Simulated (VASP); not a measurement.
Here is a VASP 6.6.1 calculation.

Contents of INCAR:

```
PREC = Accurate
ENCUT = 520
EDIFF = 1E-7
ISMEAR = -1
SIGMA = 0.05
LREAL = F
LASPH = T
NELM = 60
ALGO = Normal
ISIF = 2
LWAVE = F
LCHARG = F
GGA = CA
NBANDS = 26
```

The input KPOINTS:

```
Automatic mesh
0
Gamma
  10 10 10
```

POSCAR

```
LuHg
1.0
    3.6791400000      0.0000000000      0.0000000000
    0.0000000000      3.6791400000      0.0000000000
    0.0000000000      0.0000000000      3.6070000000
Lu Hg
1 1
Direct
    0.5000000000      0.5000000000      0.5000000000
    0.0000000000      0.0000000000      0.0000000000
```

Potentials or basis: VASP PAW PBE potentials, release 64 (Lu, Hg).

Launch:

```bash
$ cat potpaw_PBE.64/Lu/POTCAR potpaw_PBE.64/Hg/POTCAR > POTCAR
$ mpirun -np 1 vasp_std > vasp.out
```

(1) What does it give for the pressure?

(2) What does it give for the band gap on the k mesh?

Answers

(1) -6.2 GPa.

(2) zero (an odd number of electrons rules out a gap without spin polarisation).

Caveat: the cell differs from its parent crystal (equal xx and yy strain of +2 %); the cell stands under tension; the PAW data sets were made with another functional, which shifts forces and pressure a little; spin-orbit coupling is left out, which moves the levels of the heavy elements.

The LDA single point behind this (2 atoms in its input) took 60 s (wall time) on one MPI rank of Intel Xeon 6975P-C (Granite Rapids). The host was shared with other jobs.
